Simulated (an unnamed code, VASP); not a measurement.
# CoTe in two plane-wave programs

Wanted: the spread between two codes on one cell, functional and k mesh.

Program: the unnamed code. Level of theory: plane waves, with VASP 6.6.1 beside it; band structure at HSE06. Results are calculated unless marked as measured.

The database entry behind the starting cell differs from later determinations by our own check (0.1 to 0.3 % short, probably kX units), so it need not match the best structure at ambient conditions.

## Step 1: The starting structure

It takes space group P6_3/mmc (No. 194, hexagonal). The conventional cell has a = 3.886 Å, b = 3.886 Å, c = 5.360 Å, α = 90.00°, β = 90.00°, γ = 120.00°. Nearest to Te lie 6 Co at 2.61 Å. Nearest to Co lie 6 Te at 2.61 Å and 2 Co at 2.68 Å. Farther neighbours and most contacts between anions are not listed.

As a file:

```cif
data_structure
_symmetry_space_group_name_H-M 'P6_3/mmc'
_symmetry_Int_Tables_number 194
_cell_length_a 3.8860
_cell_length_b 3.8860
_cell_length_c 5.3600
_cell_angle_alpha 90.000
_cell_angle_beta 90.000
_cell_angle_gamma 120.000
_cell_volume 70.10
loop_
_atom_site_label
_atom_site_type_symbol
_atom_site_symmetry_multiplicity
_atom_site_Wyckoff_symbol
_atom_site_fract_x
_atom_site_fract_y
_atom_site_fract_z
_atom_site_occupancy
Te1 Te 2 c 0.66667 0.33333 0.75000 1
Co1 Co 2 a 0.00000 0.00000 0.50000 1
```

## Step 2: unnamed code: band structure, HSE06

The unnamed code runs on its default PAW (the set named soft_2) files.

Levels along a path test the potential and the projectors away from the mesh points.

The input, input.yaml:

```yaml
crystal:
  lattice:
    - [3.886, 0.0, 0.0]
    - [-1.943, 3.3653747191, 0.0]
    - [0.0, 0.0, 5.36]
  atoms:
    - { symbol: Te, position: [0.6666666667, 0.3333333333, 0.75] }
    - { symbol: Te, position: [0.3333333333, 0.6666666667, 0.25] }
    - { symbol: Co, position: [0.0, 0.0, 0.5], spin: 2.0 }
    - { symbol: Co, position: [0.0, 0.0, 0.0], spin: -2.0 }
hamiltonian:
  xc: { exchange: pbe, correlation: pbe, exx: { coeff: 0.25, omega: 0.2 } }
  pseudopotentials: { kind: paw }
magnetization:
  spin_polarized: true
kpoints:
  mp_grid: { grid: [4, 4, 3] }
  band_path:
    path:
      - [0.0, 0.0, 0.0]
      - [0.44444, 0.0, 0.0]
      - [0.38889, 0.22222, 0.0]
      - [0.18519, 0.18519, 0.0]
      - [0.0, 0.0, 0.11111]
      - [0.0, 0.0, 0.5]
      - [0.44444, 0.0, 0.5]
      - [0.38889, 0.22222, 0.5]
      - [0.18519, 0.18519, 0.5]
      - [0.5, 0.0, 0.38889]
      - [0.33333, 0.33333, 0.0]
      - [0.33333, 0.33333, 0.5]
    npoints: 1
scf:
  occupations: { method: gaussian, width: 0.03 }
  n_extra_bands: 12
output:
  forces: true
  stress: true
  eigenvalues: true
```

Command:

```console
$ dft run input.yaml --threads 4 --pin off --max-ram 9216MiB --backend cpu --events-out ev --progress --plain --runs-dir out
```

Numbers of over 12 decimals in the logs are rounded to 6 here.

Log:

```text
Warning: output.stress: scf.convergence.dr2_threshold = 1e-7 eV (the SCF's general default) is looser than the 4e-10 eV advised for a printed stress (1e-10 eV for each atom of the cell: 4). What an SCF threshold leaves in a stress goes as its square root, and in the free energy as the threshold itself, and one threshold admits the most on a small cell: [figures from the program's tests cut] Set scf.convergence.dr2_threshold to 4e-10 eV or tighter. The threshold is an SCF's pass mark: one that does not reach it within its budget of iterations ends unconverged, or closes short of it on a stop that the run arms, and scf.convergence.dr2_threshold's page says what that costs each kind of run
Warning: output.stress: scf.exx.energy_threshold = 1e-6 eV is looser than the 4e-8 eV advised for a stress under a hybrid functional (1e-8 eV for each atom of the cell: 4). Every SCF of the exchange loop can meet its threshold on dr2 while the loop round them stops early: no threshold on dr2 bounds what that leaves in the stress. Set scf.exx.energy_threshold to 4e-8 eV or tighter. The threshold is the loop's pass mark: a loop that does not reach it within its budget of cycles ends unconverged, and scf.exx.energy_threshold's page has the law
scf.n_extra_bands = 12 over 33 filled bands (N_el = 66.0): the run solves 45 bands
Engine: dft, aarch64-unknown-linux-gnu
Pseudopotentials: kind: paw
Pseudopotential: Te, paw, valence charge 16, recommended cutoff 420 eV (normal), Te.paw
Pseudopotential: Co, paw, valence charge 17, recommended cutoff 420 eV (normal), Co.paw
Functional definition: unnamed
  parameter a_1 = 0.25
  parameter omega_1 = 0.2/angstrom
  exchange = pbe_x + (-a_1)*pbe_x_sr(omega_1) + a_1*exact_x_sr(omega_1)
  correlation = pbe_c
Crystal: 4 atoms, lattice volume = 70.097 Å³
Basis set: ecut = 420 eV, 1397 PW (Γ), exchange–correlation on 54×54×72 points (8 copies of the dense FFT grid, shifted against one another)
Bands: 45, of which v1, the nominal top of the filled ones, is band 33 counted from 1 (32 counted from 0)
Symmetry: 12 space group operations
Space group: P-3m1 (ITA 164), of the structure as read, at distance tolerance 4.1e-5 Å
Magnetic group: BNS 194.269 (UNI 1499), of the structure as read, at distance tolerance 4.1e-5 Å
k-points: 9 of 48
Non-local potential: Te, projectors of the file, l = 0: 2, l = 1: 2, l = 2: 2, l = 3: 2
Non-local potential: Co, projectors of the file, l = 0: 3, l = 1: 2, l = 2: 3, l = 3: 1
PAW form: soft (Blöchl's): semilocal exchange-correlation on the pseudo side does not see the compensation charge
PAW frozen core: Te, regenerated for the run's functional, and the local potential with it (the file was generated under x = pbe(κ = 0.804, μ = 0.219515), c = pbe(β = 0.066725))
PAW frozen core: Co, regenerated for the run's functional, and the local potential with it (the file was generated under x = pbe(κ = 0.804, μ = 0.219515), c = pbe(β = 0.066725))
PAW one-centre angular grid: Te, 590 points (default); XC on 64 Gauss nodes
PAW one-centre angular grid: Co, 590 points (default); XC on 64 Gauss nodes
Initial density: superposition of atomic densities (chi_scale 0.1, normalization cell)
Starting moments: Σ|m| = 4 μB on 2 of 4 sites
Starting magnetic order: altermagnet, g-wave, bulk spin-momentum locking; spin-degenerate planes through Γ normal to [0 0 1], [1 -1 0], [1 2 0], [2 1 0] of the run's lattice
Initial wavefunctions: pseudopotential atomic-orbital guess
Functional: x = pbe(κ = 0.804, μ = 0.219515), c = pbe(β = 0.066725), warm-up for x = pbe(κ = 0.804, μ = 0.219515) + 0.25 (exact − pbe) at short range (hse, ω = 0.2 Å⁻¹), c = pbe(β = 0.066725)
iter 1 solved again at ethr=4.91e-2 eV; its pass at ethr=1.00e-1 eV (dr2=3.24e1 eV) is discarded
SCF iter   1: F=—  HF=-24215.518330 eV  |F-HF|=—  |Δ(HF+E_count)|=         —  Δρ=1.44e-1 (↑1.44e-1 ↓1.44e-1)  dr2=3.26e1  dr2_m=5.86e0  M=0.000 μB ∫|m|=1.295 μB  β_m=0.30  ethr=4.91e-2  ⟨swp⟩=2.1  Hψ=4085  notcnv=0
preconditioner: auto → Kerker (q_TF=auto, 2.701 Å⁻¹)  [metal: Δε(μ)=0.000 eV  Ē_g=10.868 eV  σ=0.030 eV  W_gap=0.00  n_scr=22 (ndim 8)  ℏωp=24.3 eV  f_vac=0.000  D(μ)=4.70/eV (n_scr^D=52)]
spin=Collinear: Kerker preconditioning applied to the charge; magnetization (m = ρ↑ − ρ↓) channel mixes plain (no charge-response kernel on spin).
iter 2 solved again at ethr=3.44e-3 eV; its pass at ethr=4.91e-2 eV (dr2=2.27e0 eV) is discarded
SCF iter   2: F=—  HF=-24212.965690 eV  |F-HF|=—  |Δ(HF+E_count)|=    2.55e0  Δρ=6.36e-2 (↑6.36e-2 ↓6.36e-2)  dr2=2.40e0  dr2_m=1.24e0  M=-0.000 μB ∫|m|=1.944 μB  β_m=0.30  ethr=3.44e-3  ⟨swp⟩=3.4  Hψ=3396  notcnv=0  defer=4
SCF iter   3: F=—  HF=-24212.539507 eV  |F-HF|=—  |Δ(HF+E_count)|=   4.26e-1  Δρ=4.51e-2 (↑4.51e-2 ↓4.51e-2)  dr2=1.39e0  dr2_m=1.11e0  M=0.000 μB ∫|m|=1.665 μB  β_m=0.30  ethr=3.44e-3  ⟨swp⟩=3.2  Hψ=1823  notcnv=0  defer=2
SCF iter   4: F=—  HF=-24212.226088 eV  |F-HF|=—  |Δ(HF+E_count)|=   3.13e-1  Δρ=2.60e-2 (↑2.57e-2 ↓2.60e-2)  dr2=1.19e-1  dr2_m=4.00e-1  M=-0.003 μB ∫|m|=1.769 μB  β_m=0.30  ethr=2.10e-3  ⟨swp⟩=3.7  Hψ=2084  notcnv=0  defer=2
[...]
SCF iter  18: F=-24217.287358 eV  HF=-24217.287358 eV  |F-HF|=0.00e0  |Δ(HF+E_count)|=  4.69e-10  Δρ=3.32e-7 (↑2.06e-7 ↓3.32e-7)  dr2=7.48e-11  dr2_m=3.65e-11  M=-0.416 μB ∫|m|=3.364 μB  ethr=1.72e-12 (applied; sched 1.00e-12)  ⟨swp⟩=3.2  Hψ=1542  notcnv=0
SCF 6 converged in 18 iterations: F = -24217.287358 eV  dr2 = 7.48e-11
  Residual-converged pass: ⟨swp⟩=3.0  Hψ=1673  notcnv=0  max |occ|·‖R‖ = 2.6e-7 eV (tolerance 2.7e-7 eV)  dr2=7.56e-11  dr2_m=3.75e-11  dr2_onsite=4.67e-11  max |Δocc| = 7.2e-14
hybrid outer 5: dexx = +1.967e-4 eV, tail = 1.86e-5 eV, magnetization grown 1.0092 times (not accepted), Δε = 1.85e-2 eV (about 9.99e-3 eV left of the loop's levels), ΔF = 7.81e-3 eV/Å (tail 4.22e-3)
Exchange kernel: α = 0.2500, screened, ω = 0.2000 Å⁻¹, Wigner–Seitz truncation, v(0) = 1106.5623 eV·Å³, q-mesh 4×4×3, nearest image of the exchange supercell L = 15.54 Å, pair-density grid 20×20×27, without the augmentation charges, whose exchange is taken in its separable form by FFT convolution over the k-point mesh (sized by the pseudopotential files, 24×24×36 at the most), smooth part of the exact exchange by density-matrix convolution
Frozen-core exchange: fock
SCF iter   1: F=—  HF=-24217.287359 eV  |F-HF|=—  |Δ(HF+E_count)|=         —  Δρ=2.24e-6 (↑2.24e-6 ↓1.88e-6)  dr2=6.09e-9  dr2_m=1.11e-9  M=-0.416 μB ∫|m|=3.364 μB  β_m=0.30  ethr=3.46e-9  ⟨swp⟩=4.6  Hψ=1897  notcnv=0
preconditioner: auto → Kerker (q_TF=auto, 2.701 Å⁻¹)  [metal: Δε(μ)=0.052 eV  Ē_g=12.104 eV  σ=0.030 eV  W_gap=0.49  n_scr=22 (ndim 8)  ℏωp=24.3 eV  f_vac=0.006  D(μ)=4.79/eV (n_scr^D=52)]
spin=Collinear: Kerker preconditioning applied to the charge; magnetization (m = ρ↑ − ρ↓) channel mixes plain (no charge-response kernel on spin).
SCF iter   2: F=—  HF=-24217.287359 eV  |F-HF|=—  |Δ(HF+E_count)|=   8.74e-9  Δρ=1.51e-6 (↑1.51e-6 ↓1.29e-6)  dr2=3.12e-9  dr2_m=7.25e-10  M=-0.416 μB ∫|m|=3.364 μB  β_m=0.50  ethr=7.24e-12  ⟨swp⟩=4.0  Hψ=2086  notcnv=0
SCF iter   3: F=—  HF=-24217.287359 eV  |F-HF|=—  |Δ(HF+E_count)|=   2.01e-9  Δρ=1.04e-6 (↑1.04e-6 ↓9.38e-7)  dr2=1.41e-9  dr2_m=2.17e-10  M=-0.416 μB ∫|m|=3.364 μB  β_m=0.65  ethr=3.55e-12  ⟨swp⟩=3.2  Hψ=1620  notcnv=0  defer=2
SCF iter   4: F=—  HF=-24217.287359 eV  |F-HF|=—  |Δ(HF+E_count)|=  7.42e-10  Δρ=4.35e-7 (↑4.35e-7 ↓3.78e-7)  dr2=3.42e-10  dr2_m=3.38e-11  M=-0.416 μB ∫|m|=3.364 μB  β_m=0.67  ethr=2.05e-12 (applied; sched 1.74e-12)  ⟨swp⟩=4.0  Hψ=1846  notcnv=0  defer=1
SCF iter   5: F=—  HF=-24217.287359 eV  |F-HF|=—  |Δ(HF+E_count)|=  1.20e-10  Δρ=4.94e-7 (↑4.94e-7 ↓2.99e-7)  dr2=3.01e-10  dr2_m=2.64e-11  M=-0.416 μB ∫|m|=3.364 μB  β_m=0.82  ethr=1.63e-12 (applied; sched 1.00e-12)  ⟨swp⟩=2.8  Hψ=1445  notcnv=0
SCF iter   6: F=-24217.287359 eV  HF=-24217.287359 eV  |F-HF|=2.18e-11  |Δ(HF+E_count)|=  9.09e-11  Δρ=2.21e-7 (↑2.21e-7 ↓1.19e-7)  dr2=4.56e-11  dr2_m=9.04e-12  M=-0.416 μB ∫|m|=3.364 μB  ethr=1.56e-12 (applied; sched 1.00e-12)  ⟨swp⟩=2.3  Hψ=1412  notcnv=0
SCF 7 converged in 6 iterations: F = -24217.287359 eV  dr2 = 4.56e-11
  Residual-converged pass: ⟨swp⟩=3.1  Hψ=1664  notcnv=0  max |occ|·‖R‖ = 2.7e-7 eV (tolerance 2.7e-7 eV)  dr2=4.74e-11  dr2_m=9.88e-12  dr2_onsite=1.98e-11  max |Δocc| = 8.7e-15
hybrid outer 6: dexx = +1.136e-8 eV, tail = 3.40e-10 eV, Δε = 6.69e-4 eV (about 5.57e-5 eV left of the loop's levels), ΔF = 1.52e-4 eV/Å (tail 4.22e-5)
NSCF: frozen V_eff on 12 k-points
this state was not tested for a lower state beside it, because the functional holds exact exchange (a hybrid, or Hartree-Fock), whose exchange loop this test does not read (fock_operator); the stability check (scf.self_checks: high) cannot read this state: a pseudopotential is PAW: the check reads norm-conserving sets alone
hybrid SCF converged: 6 outer / 81 inner (+20 warm-up), last move |dexx| = 1.14e-8 eV, tail = 3.40e-10 eV
Magnetization: -0.4161 μB (32.7919 up, 33.2081 down)
Absolute magnetization: 3.3724 μB (∫|ρ↑−ρ↓|, with the PAW one-centre terms)
Spin contamination: 1.4858 ħ² per cell (⟨S²⟩ above its minimum at these occupations)
Per-site moments (μB) at R_I (Å): [(-0.053929, 1.077981), (-0.053929, 1.077981), (1.343367, 1.077981), (-1.580894, 1.077981)]
Free energy (F): -24217.287359 eV
Frozen-core exchange: fock
Harris-Foulkes:  -24217.287359 eV  (|F-HF|=2.18e-11)
Internal energy: -24217.285203 eV  (E = F + TS)
E sigma→0 (E₀):  -24217.286281 eV
Entropy (-TS):   -0.002155 eV (-0.539 meV/atom)
Fermi energy:    15.241338 eV
--- Per-component energies (eV) ---
  E_band       = -1078.485984
  E_kinetic    = 1274.723823
  E_local      = -8667.254547  (includes V_loc(G=0)·N_el)
  E_nonlocal   = 316.699824
  E_hartree    = 4286.015363
  E_xc         = -452.725019
  E_vxc        = -491.270232  (∫ρ·V_xc dr)
  E_exx        = -262.437953  (= α·E_x^exact, valence–valence)
  E_paw        = -12235.336120  (= ΣΔE_a)
  E_vpaw       = -1558.539722  (= ΣTr[D̂ρ^β])
  E_aug_tail   = -0.000217  (compensation charges beyond the density's cutoff)
  E_ewald      = -8476.188872
  E_core_change = -0.781486  (= ΣΔE_core)
  E_smearing   = -0.002155  (= −TS)
  E_closure    = 0.000001  (closes the sum)
  Σ components = -24217.287359   (vs F -24217.287359, Δ=0.00e0)
--- Forces (eV/Å), atoms counted from 1 ---
  atom   1  Te    -0.00000000     0.00000000    -0.19683233
  atom   2  Te     0.00000000     0.00000000     0.19683233
  atom   3  Co     0.00000000     0.00000000     0.00000000
  atom   4  Co     0.00000000     0.00000000     0.00000000
  max |Σ_I F_I| component: 2.17e-30 eV/Å
--- Stress (GPa, compression-positive) ---
        9.881881       0.000000       0.000000
        0.000000       9.881881      -0.000000
        0.000000       0.000000       6.559771
  P = ⅓ Tr σ = 8.7745 GPa (87.745 kbar)
--- Band table (eV; the first three rows and the last of 18) ---
  k-point 0 ↑: bands = [... 29 lower, 14.5900, 14.8076, 14.8076, 15.0148, 17.4430, 18.5620, 19.0956, 19.0956, ... 8 higher]
  k-point 1 ↑: bands = [... 29 lower, 13.7986, 14.2948, 15.2937, 16.0518, 16.0518, 19.2026, 19.2026, 19.6451, ... 8 higher]
  k-point 2 ↑: bands = [... 29 lower, 13.7164, 13.7252, 14.6577, 14.7876, 16.5803, 18.7169, 19.5516, 19.7788, ... 8 higher]
  k-point 8 ↓: bands = [... 29 lower, 12.9853, 13.3441, 13.6357, 14.5686, 15.2413, 18.3679, 19.3351, 21.2662, ... 8 higher]
```

It took 2.5 min on 4 threads of Arm Neoverse V2, shared host; peak memory 1.1 GiB.

(Part 1 of 2 ends here.)

[Lines on the potential files, build, host, timing and source positions are cut from VASP's logs without a mark.]

[Logs are printed without paths, hosts, clocks, repeated set-up lines and the standing remarks that a program may print on its own settings, such as how far it seeks lower states.]

[Hosts, paths, dates, database ids (printed as entryN), source tags and the programs' standing remarks are cut or masked in the printed files.]
